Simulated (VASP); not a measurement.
# Settings for GaAs: optical response with local fields

GaAs, F-43m (no. 216), 2 atoms in the cell. PBE, dielectric function with local fields from the Dyson equation; PAW potentials As_GW, Ga_d_GW (PBE set). VASP 6.6.1.

Wanted: ε at zero frequency, electronic within 1 %; peak of the loss function within 0.4 eV.

Kernel: RPA (Hartree).

POSCAR:
```
GaAs
1.0
    0.0000000000      2.8268500000      2.8268500000
    2.8268500000      0.0000000000      2.8268500000
    2.8268500000      2.8268500000      0.0000000000
As Ga
1 1
Direct
    0.7500000000      0.7500000000      0.7500000000
    0.0000000000      0.0000000000      0.0000000000
```

The series start from Cutoff of the response function (eV): 100; Frequency points: 80; Bands in all (NBANDS): 41; k mesh: 6 × 6 × 6. Each series keeps the choices made before it, and each single choice may use up half of a tolerance. Times cover all steps of a run.

## Cutoff of the response function (eV)

| Cutoff of the response function (eV) | ε at zero frequency, electronic | Peak of the loss function (eV) | Time (s) |
|---|---|---|---|
| 25 | 42.31 | 16.04 | 42 |
| 50 | 41.51 | 16.10 | 39 |
| 100 | 40.68 | 16.14 | 45 |
| 150 | 40.66 | 16.14 | 43 |
| 200 (reference) | 40.66 | 16.14 | 51 |

Chosen: 100, the loosest value from which every tighter one stays within half of the tolerance.

## Frequency points

| Frequency points | ε at zero frequency, electronic | Peak of the loss function (eV) | Time (s) |
|---|---|---|---|
| 12 | 42.12 | 17.13 | 45 |
| 24 | 42.12 | 18.30 | 51 |
| 48 | 40.9 | 16.35 | 39 |
| 80 (reference) | 40.68 | 16.14 | 45 |

Chosen: 80; the next looser run is off by more than half of the tolerance, so convergence isn't shown beyond this value.

## Bands in all (NBANDS)

| Bands in all (NBANDS) | ε at zero frequency, electronic | Peak of the loss function (eV) | Time (s) |
|---|---|---|---|
| 17 | 40.5 | 16.37 | 18 |
| 25 | 40.58 | 16.16 | 25 |
| 41 | 40.68 | 16.14 | 45 |
| 73 (reference) | 40.76 | 16.04 | 64 |

Chosen: 25.

## k mesh

| k mesh | ε at zero frequency, electronic | Peak of the loss function (eV) | Time (s) |
|---|---|---|---|
| 4 × 4 × 4 | 107.8 | 18.30 | 9.8 |
| 6 × 6 × 6 | 40.58 | 16.16 | 25 |
| 8 × 8 × 8 (reference) | 23.96 | 15.65 | 86 |

Chosen: 8 × 8 × 8; the next looser run is off by more than half of the tolerance, so convergence isn't shown beyond this value.

## All choices together

| Input | ε at zero frequency, electronic | Peak of the loss function (eV) | Time (s) |
|---|---|---|---|
| a failed run: with bands, cutoff and frequencies left to the defaults, no response was computed (naive) | 1 | – | 1573 |
| chosen settings | 23.96 | 15.65 | 86 |
| reference settings throughout | 24.09 | 15.60 | 355 |

The chosen settings stay within the tolerance of the reference run, but the reference itself isn't shown to be converged in: Frequency points, k mesh.

## The input

INCAR.step1:
```
EDIFF    = 1E-8           # SCF threshold, eV
ENCUT    = 410            # plane-wave cutoff, eV
ISMEAR   = 0              # smearing method
KPAR     = 4            
LASPH    = T              # aspherical terms in the spheres
LCHARG   = F              # write CHGCAR
LWAVE    = T              # write WAVECAR
PREC     = Accurate       # precision mode
SIGMA    = 0.02           # smearing width, eV
```

INCAR.step2, as INCAR.step1 but for:
```
- EDIFF = 1E-8
+ ALGO = Exact
+ EDIFF = 1E-7
+ ISTART = 1
+ LOPTICS = T
+ NBANDS = 25
+ NEDOS = 2000
+ NELM = 1
```

INCAR.step3:
```
ALGO     = CHI            # electronic algorithm
CSHIFT   = 0.3          
ENCUT    = 410            # plane-wave cutoff, eV
ENCUTGW  = 100            # cutoff of the response function
ISMEAR   = 0              # smearing method
ISTART   = 1            
KPAR     = 4            
LASPH    = T              # aspherical terms in the spheres
LCHARG   = F              # write CHGCAR
LRPA     = T            
LWAVE    = F              # write WAVECAR
NBANDS   = 25             # bands
NOMEGA   = 80             # frequency points
PREC     = Accurate       # precision mode
SIGMA    = 0.02           # smearing width, eV
```

KPOINTS:
```
Automatic mesh
0
Gamma
  8 8 8
  0 0 0
```

Commands (each step's output is kept before the next begins):
```
cat potpaw_PBE.64/As_GW/POTCAR potpaw_PBE.64/Ga_d_GW/POTCAR > POTCAR
cp INCAR.step1 INCAR
mpirun -np 4 vasp_std > vasp.out
cp INCAR.step2 INCAR
mpirun -np 4 vasp_std > vasp.out
cp INCAR.step3 INCAR
mpirun -np 4 vasp_std > vasp.out
```

Limits: The 8×8×8 mesh is coarse for a spectrum: peaks stand apart that a denser mesh merges, and ε at zero frequency can be far too high; spectra are compared up to 12 eV.

The chosen input took VASP 6.6.1 86 s on 4 cores (AMD EPYC 9R45 (Zen 5)), a shared host.
